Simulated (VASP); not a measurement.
# CaPH5O6 (P1) in VASP: notebook, part 2 of 2

VASP 6.6.1.

### Step 3. Single point, r2SCAN

POSCAR reads:

```
CaPH5O6
1.0
    3.2250060000     -7.7142090000      0.0000000000
    3.2250060000      7.7142090000      0.0000000000
   -2.8508500000      0.0000000000      5.1841430000
Ca H P O
2 10 2 12
Direct
    0.9948523376      0.6528081954      0.8046074346
    0.5179156060      0.8604782719      0.2483920679
    0.8064190177      0.3778851265     -0.0185951661
    0.3403246012      0.6476665464      0.6010057979
    0.0081428846      1.0239826162      0.0444817977
    0.8528329687     -0.0757003391      0.5309845813
    0.0790563020      0.9913468557      0.2645374559
    0.8901129564      0.1475481646      0.7037421614
    0.5373861140      0.5284934330      0.5530518738
    0.5434143617      0.5310605352      0.0513488922
    0.5916447423      0.4802010415      0.3520736214
    0.2864084669      0.3882854059      0.8590040823
    0.3946749271      0.0318639118      0.7108021519
    0.0244972826      0.3808786044      0.2457301043
    0.6453872650      0.3387842160      0.9239907155
    0.3136461496      0.5424706474      0.4507013020
    0.4982091637      0.0090080026      0.5169610483
    0.0570915989      0.4918348111      0.0444046393
    0.1581315295      0.9445634242      0.5999255808
    0.8893162124      0.1164955641      0.1306098231
    0.4044154262      0.9077333943      0.8682630861
    0.9157890463      0.4149729548      0.3955716499
    0.0421836314      0.9381406893      0.0890793329
    0.9231209137      0.0983571563      0.5764501481
    0.6827830634      0.6156601737      0.5197001703
    0.4118345866      0.5283987087      1.0194356136
```

INCAR.step1 reads:

```
SYSTEM = CaPH5O6
PREC = Accurate
ENCUT = 520
ISMEAR = -1
SIGMA = 0.05
LREAL = Auto
LASPH = .TRUE.
NELM = 100
NBANDS = 75
GGA = PE
ALGO = Normal
EDIFF = 1E-4
LWAVE = .TRUE.
LCHARG = .FALSE.
```

INCAR.step2 reads:

```
SYSTEM = CaPH5O6
PREC = Accurate
ENCUT = 520
EDIFF = 1E-6
ISMEAR = -1
SIGMA = 0.05
LREAL = Auto
LASPH = .TRUE.
NELM = 100
ALGO = Normal
ISIF = 2
LWAVE = .FALSE.
LCHARG = .FALSE.
METAGGA = R2SCAN
LMIXTAU = .TRUE.
NBANDS = 75
ISTART = 1
```

KPOINTS reads:

```
Automatic mesh
0
G
  2 2 2
  0 0 0
```

Potentials or basis: VASP PAW PBE potentials, release 64 (Ca_sv, H, P, O).

Launch:

```console
> cat potpaw_PBE.64/Ca_sv/POTCAR potpaw_PBE.64/H/POTCAR potpaw_PBE.64/P/POTCAR potpaw_PBE.64/O/POTCAR > POTCAR
> cp INCAR.step1 INCAR
> mpirun -np 1 vasp_std > vasp.out
> cp INCAR.step2 INCAR
> mpirun -np 1 vasp_std > vasp.out
```

OUTCAR:

```text
SYSTEM = CaPH5O6
   PREC = Accurate
   ENCUT = 520
   EDIFF = 1E-6
   ISMEAR = -1
   LREAL = Auto
   LASPH = .TRUE.
   NELM = 100
   ISIF = 2
   METAGGA = R2SCAN
   ISTART = 1

 ion  position               nearest neighbor table
   1  0.995  0.653  0.805-  21 2.32  18 2.35  23 2.37  22 2.45  19 2.51  15 2.57  13 2.83
   2  0.518  0.860  0.248-  17 1.94  26 2.24  24 2.42  18 2.45  21 2.49
   3  0.806  0.378  0.981-  15 1.10
   4  0.340  0.648  0.601-  16 0.99
   5  0.008  0.024  0.044-  23 1.00
   6  0.853  0.924  0.531-  24 1.06
   7  0.079  0.991  0.265-  23 0.94
   8  0.890  0.148  0.704-  24 0.97
   9  0.537  0.528  0.553-  25 0.97
  10  0.543  0.531  0.051-  26 1.06
  11  0.592  0.480  0.352-  25 0.97
  12  0.286  0.388  0.859-  26 0.93
  13  0.395  0.032  0.711-  19 1.48  21 1.55  17 1.62  15 1.68   1 2.83
  14  0.024  0.381  0.246-  22 1.50  20 1.51  18 1.59  16 1.69
  15  0.645  0.339  0.924-   3 1.10  13 1.68   1 2.57
  16  0.314  0.542  0.451-   4 0.99  14 1.69
  17  0.498  0.009  0.517-  13 1.62   2 1.94
  18  0.057  0.492  0.044-  14 1.59   1 2.35   2 2.45
  19  0.158  0.945  0.600-  13 1.48   1 2.51
  20  0.889  0.116  0.131-  14 1.51
  21  0.404  0.908  0.868-  13 1.55   1 2.32   2 2.49
  22  0.916  0.415  0.396-  14 1.50   1 2.45
  23  0.042  0.938  0.089-   7 0.94   5 1.00   1 2.37
  24  0.923  0.098  0.576-   8 0.97   6 1.06   2 2.42
  25  0.683  0.616  0.520-  11 0.97   9 0.97
  26  0.412  0.528  0.019-  12 0.93  10 1.06   2 2.24

  LATTYP: Found a base centered monoclinic cell.
 ALAT       =     6.4500120000
 B/A-ratio  =     2.3919983405
 C/A-ratio  =     0.9172551383
 COS(beta)  =    -0.4818631232

  Lattice vectors:

 A1 = (   3.2250060000,  -7.7142090000,   0.0000000000)
 A2 = (   3.2250060000,   7.7142090000,   0.0000000000)
 A3 = (  -2.8508500000,   0.0000000000,   5.1841430000)

Analysis of symmetry for initial positions (statically):
=====================================================================
 Subroutine PRICEL returns:
[... 177 lines left out ...]
  Thomas-Fermi vector in A             =   2.374139
   LORBIT       =      0    0 simple, 1 ext, 2 COOP (PROOUT), +10 PAW based schemes
   METAGGA = R2SCAN    functional components
   LHFCALC =     F    Hartree Fock is set to
   AEXX    =    0.0000 exact exchange contribution
   IVDW    =     0    specifies the selected vdW correction
   LEPSILON=     F    determine dielectric tensor
   LRPA    =     F    only Hartree local field effects (RPA)
 non-spin polarized calculation
  energy-cutoff  :      520.00
  volume of cell :      257.95
 maximum number of plane-waves:      6976
 NGX is ok and might be reduce to    64
   NGX = 31   NGY = 31   NGZ = 21

 number of electron     111.9999998 magnetization

 Free energy of the ion-electron system (eV)
  ---------------------------------------------------
  ext. energy  EPLUGINS =         0.00000000
  ---------------------------------------------------
  free energy    TOTEN  =      -182.51445474 eV

  energy without entropy =     -182.51445474  energy(sigma->0) =     -182.51445474

 E-fermi :   1.0140     XC(G=0):  -9.4880

 val. band max:       -0.1576739675   @ k =   0.5000   0.5000   0.0000
 cond. band min:       4.5313355678   @ k =   0.0000   0.0000   0.0000
 fundamental gap:      4.6890095353
 Fermi energy:         1.0139584303

 k-point     1 :       0.0000    0.0000    0.0000
  band No.  band energies     occupation
      1     -39.8465      2.00000
      2     -38.6928      2.00000
      3     -21.8630      2.00000
      4     -21.6386      2.00000
      5     -21.3421      2.00000
      6     -21.2022      2.00000
[... 557 lines left out ...]
     67       8.5228      0.00000
     68       8.7248      0.00000
 [bands above 68 left out]

------------------------ aborting loop because EDIFF is reached ----------------------------------------

  FORCE on cell =-STRESS in cart. coord.  units (eV):
  Direction    XX          YY          ZZ          XY          YZ          ZX
  --------------------------------------------------------------------------------------
  -------------------------------------------------------------------------------------
  Total       -1.3999325     -7.1804330      4.8859086     -1.0807236      1.4810305     -0.6435420
  in kB       -8.6953846    -44.5997394     30.3477870     -6.7126858      9.1991077     -3.9972249
  external PRESSURE =      -7.6491123 kB  Pullay stress =       0.0000000 kB

 VOLUME and BASIS-vectors are now :
 -----------------------------------------------------------------------------
  energy-cutoff  :      520.00
  volume of cell :      257.95
      direct lattice vectors                 reciprocal lattice vectors
     3.225006000 -7.714209000  0.000000000     0.155038471 -0.064815459  0.085258340
     3.225006000  7.714209000  0.000000000     0.155038471  0.064815459  0.085258340
    -2.850850000  0.000000000  5.184143000     0.000000000  0.000000000  0.192895914

 POSITION                                       TOTAL-FORCE (eV/Angst)
 -----------------------------------------------------------------------------------
      3.01990     -2.63860      4.17120        -0.407864      0.528354     -1.039437
      3.73720      2.64260      1.28770         2.134471     -1.369085     -2.467825
      1.02155     -3.30580      5.08774        -0.950156      1.807819     -0.337738
      1.47290      2.37090      3.11570         0.509886     -0.391923      0.426337
     -0.02321      0.12219      0.23060        -0.443424     -0.191982      0.044853
      4.21751      0.55131      2.75270         1.345310      2.143657      1.688910
[... 18 lines left out ...]
      2.70590     -0.51780      2.69420        -0.839225     -0.732755     -0.038937
      2.97685      0.89920      0.10076         2.076206     -4.353398      1.915061
 -----------------------------------------------------------------------------------
    total drift:                               -0.006468      0.011991      0.005730

  FREE ENERGIE OF THE ION-ELECTRON SYSTEM (eV)
  ---------------------------------------------------
  free  energy   TOTEN  =      -182.5144547443 eV

  energy  without entropy=     -182.5144547442  energy(sigma->0) =     -182.51445474
```

OUTCAR.step1:

```text
SYSTEM = CaPH5O6
   PREC = Accurate
   ENCUT = 520
   ISMEAR = -1
   LREAL = Auto
   LASPH = .TRUE.
   NELM = 100
[... 850 lines left out ...]
      4.21751      0.55131      2.75270         1.129104      1.893799      1.608739
[... 18 lines left out ...]
      2.70590     -0.51780      2.69420        -0.402973     -0.763378      0.191056
      2.97685      0.89920      0.10076         2.173043     -4.006001      2.213998
 -----------------------------------------------------------------------------------
    total drift:                                0.013552      0.008064      0.010310

  FREE ENERGIE OF THE ION-ELECTRON SYSTEM (eV)
  ---------------------------------------------------
  free  energy   TOTEN  =      -149.4742948529 eV

  energy  without entropy=     -149.4742948529  energy(sigma->0) =     -149.47429485
```

Run time: 13 min. Hardware: 1 thread of Intel Xeon 6975P-C (Granite Rapids), shared host; peak memory 0.57 GiB.

Results:

* Free energy: -182.5145 eV
* Pressure: -0.8 GPa
* Largest force: 6.257 eV/Å
* Band gap on the k mesh: 4.69 eV (least direct gap 4.70 eV)

Forces in eV/Å, atoms in the order of the input:
```
Ca  -0.408  0.528 -1.039
Ca   2.134 -1.369 -2.468
H   -0.950  1.808 -0.338
H    0.510 -0.392  0.426
H   -0.443 -0.192  0.045
H    1.345  2.144  1.689
H   -0.597 -0.351  1.601
H   -0.764 -0.345  0.457
H    0.226  0.747  0.439
H   -0.715  3.019 -0.529
H    0.501 -0.541 -0.340
H   -1.442  0.177 -2.494
P    4.044 -4.383  0.302
P   -0.714 -1.358  0.275
O   -0.264 -0.662 -1.242
O   -0.361  2.271 -0.356
O   -1.826  4.848  3.509
O   -0.897 -0.608  0.868
O    0.117  0.275  0.360
O    0.561  0.666 -1.025
O   -1.279  1.110 -0.077
O    0.304 -0.199  0.413
O    0.811  0.156 -1.436
O   -1.132 -2.262 -0.919
O   -0.839 -0.733 -0.039
O    2.076 -4.353  1.915
```

Levels at points of the mesh, in eV from the valence-band top:
```
           k point  band 52  band 53  band 54  band 55  band 56  band 57  band 58  band 59  band 60  band 61
(0.00, 0.00, 0.00)    -0.69    -0.45    -0.32    -0.16    -0.01     4.69     7.08     7.31     7.49     7.61
(0.50, 0.00, 0.00)    -0.86    -0.61    -0.25    -0.13    -0.06     5.95     6.90     7.15     7.34     7.65
(0.00, 0.50, 0.00)    -0.88    -0.56    -0.27    -0.11    -0.06     5.90     6.90     7.18     7.32     7.57
(0.50, 0.50, 0.00)    -0.73    -0.50    -0.34    -0.17     0.00     5.33     6.34     7.21     7.45     7.56
(0.00, 0.00, 0.50)    -0.89    -0.49    -0.44    -0.32    -0.09     6.24     6.49     7.24     7.45     7.60
(0.50, 0.00, 0.50)    -0.72    -0.65    -0.51    -0.20    -0.09     6.28     6.51     7.20     7.39     7.71
(0.00, 0.50, 0.50)    -0.69    -0.65    -0.53    -0.18    -0.05     6.17     6.52     7.27     7.38     7.62
(0.50, 0.50, 0.50)    -0.94    -0.47    -0.41    -0.30    -0.09     6.35     6.67     7.22     7.37     7.64
```

Caveat: the k points lie up to 0.61 Å⁻¹ apart; the atoms stand as in a frame of molecular dynamics; the PAW data sets were made with another functional, which shifts forces and pressure a little.

### Step 4. Single point, r2SCAN

POSCAR reads:

```
CaPH5O6
1.0
    3.2250060000     -7.7142090000      0.0000000000
    3.2250060000      7.7142090000      0.0000000000
   -2.8508500000      0.0000000000      5.1841430000
Ca H P O
2 10 2 12
Direct
    0.9908772595      0.6666573687      0.8069028960
    0.5038473460      0.8435840578      0.2464438192
    0.7540908798      0.3684259335      0.0619195883
    0.3429358225      0.6327257413      0.6312904563
   -0.0193498326      1.0058362882      0.1055912231
    0.7879965588     -0.1323829642      0.5184270573
    0.1433203586      0.9942306723      0.2825153550
    0.9229041256      0.1099497449      0.7350298786
    0.5413923744      0.5134180221      0.5252362830
    0.5870751062      0.5550562692      0.0337374953
    0.6877177392      0.5679776595      0.3728099321
    0.3281249358      0.4156258059      0.8267711751
    0.4166845751      0.0414549177      0.7054396455
    0.0181215435      0.3800769948      0.2503788958
    0.6404025719      0.3391921691      0.9123590919
    0.2908152775      0.5442826129      0.4532668177
    0.5094561109      0.0249605521      0.5436964220
    0.0673922028      0.5097836392      0.0803604376
    0.1599726607      0.9327284934      0.5884096947
    0.8782297127      0.1109572678      0.0957728211
    0.4074538149      0.8974975770      0.8606822767
    0.9238232154      0.4376035654      0.3976742154
    0.0236391641      0.9158369254      0.1142522496
    0.9103492137      0.0676056479      0.5592052534
    0.6922616932      0.6294684762      0.5185427948
    0.4441307720      0.5276908622      1.0017470583
```

INCAR.step1 reads:

```
SYSTEM = CaPH5O6
ALGO = Normal ; EDIFF = 1E-4
ENCUT = 520 ; GGA = PE
ISMEAR = -1 ; LASPH = .True.
LCHARG = .False. ; LREAL = Auto
LWAVE = .True. ; NBANDS = 75
NELM = 60 ; PREC = Accurate
SIGMA = 0.05
```

INCAR.step2 reads:

```
SYSTEM = CaPH5O6
ALGO = Normal ; EDIFF = 1E-6
ENCUT = 520 ; ISIF = 2
ISMEAR = -1 ; ISTART = 1
LASPH = .True. ; LCHARG = .False.
LMIXTAU = .True. ; LREAL = Auto
LWAVE = .False. ; METAGGA = R2SCAN
NBANDS = 75 ; NELM = 60
PREC = Accurate ; SIGMA = 0.05
```

KPOINTS reads:

```
k-points
0
Gamma
  2 2 2
  0 0 0
```

Launch:

```console
> cat potpaw_PBE.64/Ca_sv/POTCAR potpaw_PBE.64/H/POTCAR potpaw_PBE.64/P/POTCAR potpaw_PBE.64/O/POTCAR > POTCAR
> cp INCAR.step1 INCAR
> mpirun -np 1 vasp_std > vasp.out
> cp INCAR.step2 INCAR
> mpirun -np 1 vasp_std > vasp.out
```

Run time: 9.5 min. Hardware: 1 thread of Intel Xeon 6975P-C (Granite Rapids), shared host; peak memory 0.57 GiB.

It converged, with:

```yaml
Free_energy: -182.3130 eV
Pressure: 3.2 GPa
Largest_force: 8.320 eV/Å
Band_gap_on_the_k_mesh: 4.32 eV
```

Forces on the atoms (eV/Å):
```
Ca  -0.054 -1.012 -0.523
Ca   1.497 -0.597 -1.605
H    0.122  0.967 -0.500
H    0.209  0.914  0.449
H   -0.203 -0.909  0.382
H    3.105  0.894  0.805
H   -0.372 -0.218  1.745
H    0.551  0.338 -0.385
H   -2.647  1.174 -0.532
H   -0.755  1.600 -0.821
H    0.733 -2.386 -3.923
H   -0.855 -0.212 -1.714
P   -6.160  2.165  5.157
P   -0.676 -0.537 -1.287
O   -0.648  0.493  0.594
O    0.737 -2.011  0.550
O    4.818 -2.691 -4.938
O    1.654 -0.270 -1.489
O    1.658 -1.098  1.338
O    0.701  1.006  1.156
O   -0.450  2.438  0.413
O   -2.256  0.247  0.293
O    0.214  1.592 -1.916
O   -3.670 -1.157  0.499
O    1.254  0.890  4.181
O    1.491 -1.620  2.072
```

Stress tensor (GPa, compression positive):
```
 1.61 -6.44 -2.94
-6.44  0.32  3.87
-2.94  3.87  7.64
```

Levels at points of the mesh, in eV from the valence-band top:
```tsv
k point	band 53	band 54	band 55	band 56	band 57	band 58	band 59	band 60
(0.00, 0.00, 0.00)	-0.72	-0.46	-0.24	0.00	4.31	6.62	7.13	7.35
(0.50, 0.00, 0.00)	-0.78	-0.57	-0.19	-0.03	5.52	6.57	6.83	6.95
(0.00, 0.50, 0.00)	-0.71	-0.55	-0.16	-0.04	5.50	6.50	6.80	7.22
(0.50, 0.50, 0.00)	-0.75	-0.45	-0.25	0.00	4.89	5.97	6.92	7.23
(0.00, 0.00, 0.50)	-0.71	-0.64	-0.26	-0.17	5.73	6.30	6.79	7.23
(0.50, 0.00, 0.50)	-0.82	-0.57	-0.21	-0.09	5.72	6.12	6.79	7.04
(0.00, 0.50, 0.50)	-0.79	-0.56	-0.23	-0.08	5.70	6.25	6.83	7.11
(0.50, 0.50, 0.50)	-0.71	-0.70	-0.24	-0.15	5.84	6.43	6.83	7.04
```

Caveat: the k points lie up to 0.61 Å⁻¹ apart; the atoms stand as in a frame of molecular dynamics; the PAW data sets were made with another functional, which shifts forces and pressure a little.

### Step 5. Summary

```tsv
cell	gap on the mesh (eV)	pressure (GPa)	largest force (eV/Å)
as given, atomic positions A	4.38	2.2	5.29
as given, atomic positions B	4.69	-0.8	6.26
as given, atomic positions C	4.32	3.2	8.32
```

Alike in all rows: task single point; level r2SCAN; potentials or basis VASP PAW PBE potentials, release 64 (Ca_sv, H, P, O); no spin polarisation; k mesh 2 × 2 × 2; cutoff (eV) 520; smearing fermi-dirac 0.05 eV.

Caveats: all runs use coarse meshes; the atoms stand as in a frame of molecular dynamics; the PAW data sets were made with another functional, which shifts forces and pressure a little.

Absolute energies hang on the potentials; compare differences alone.
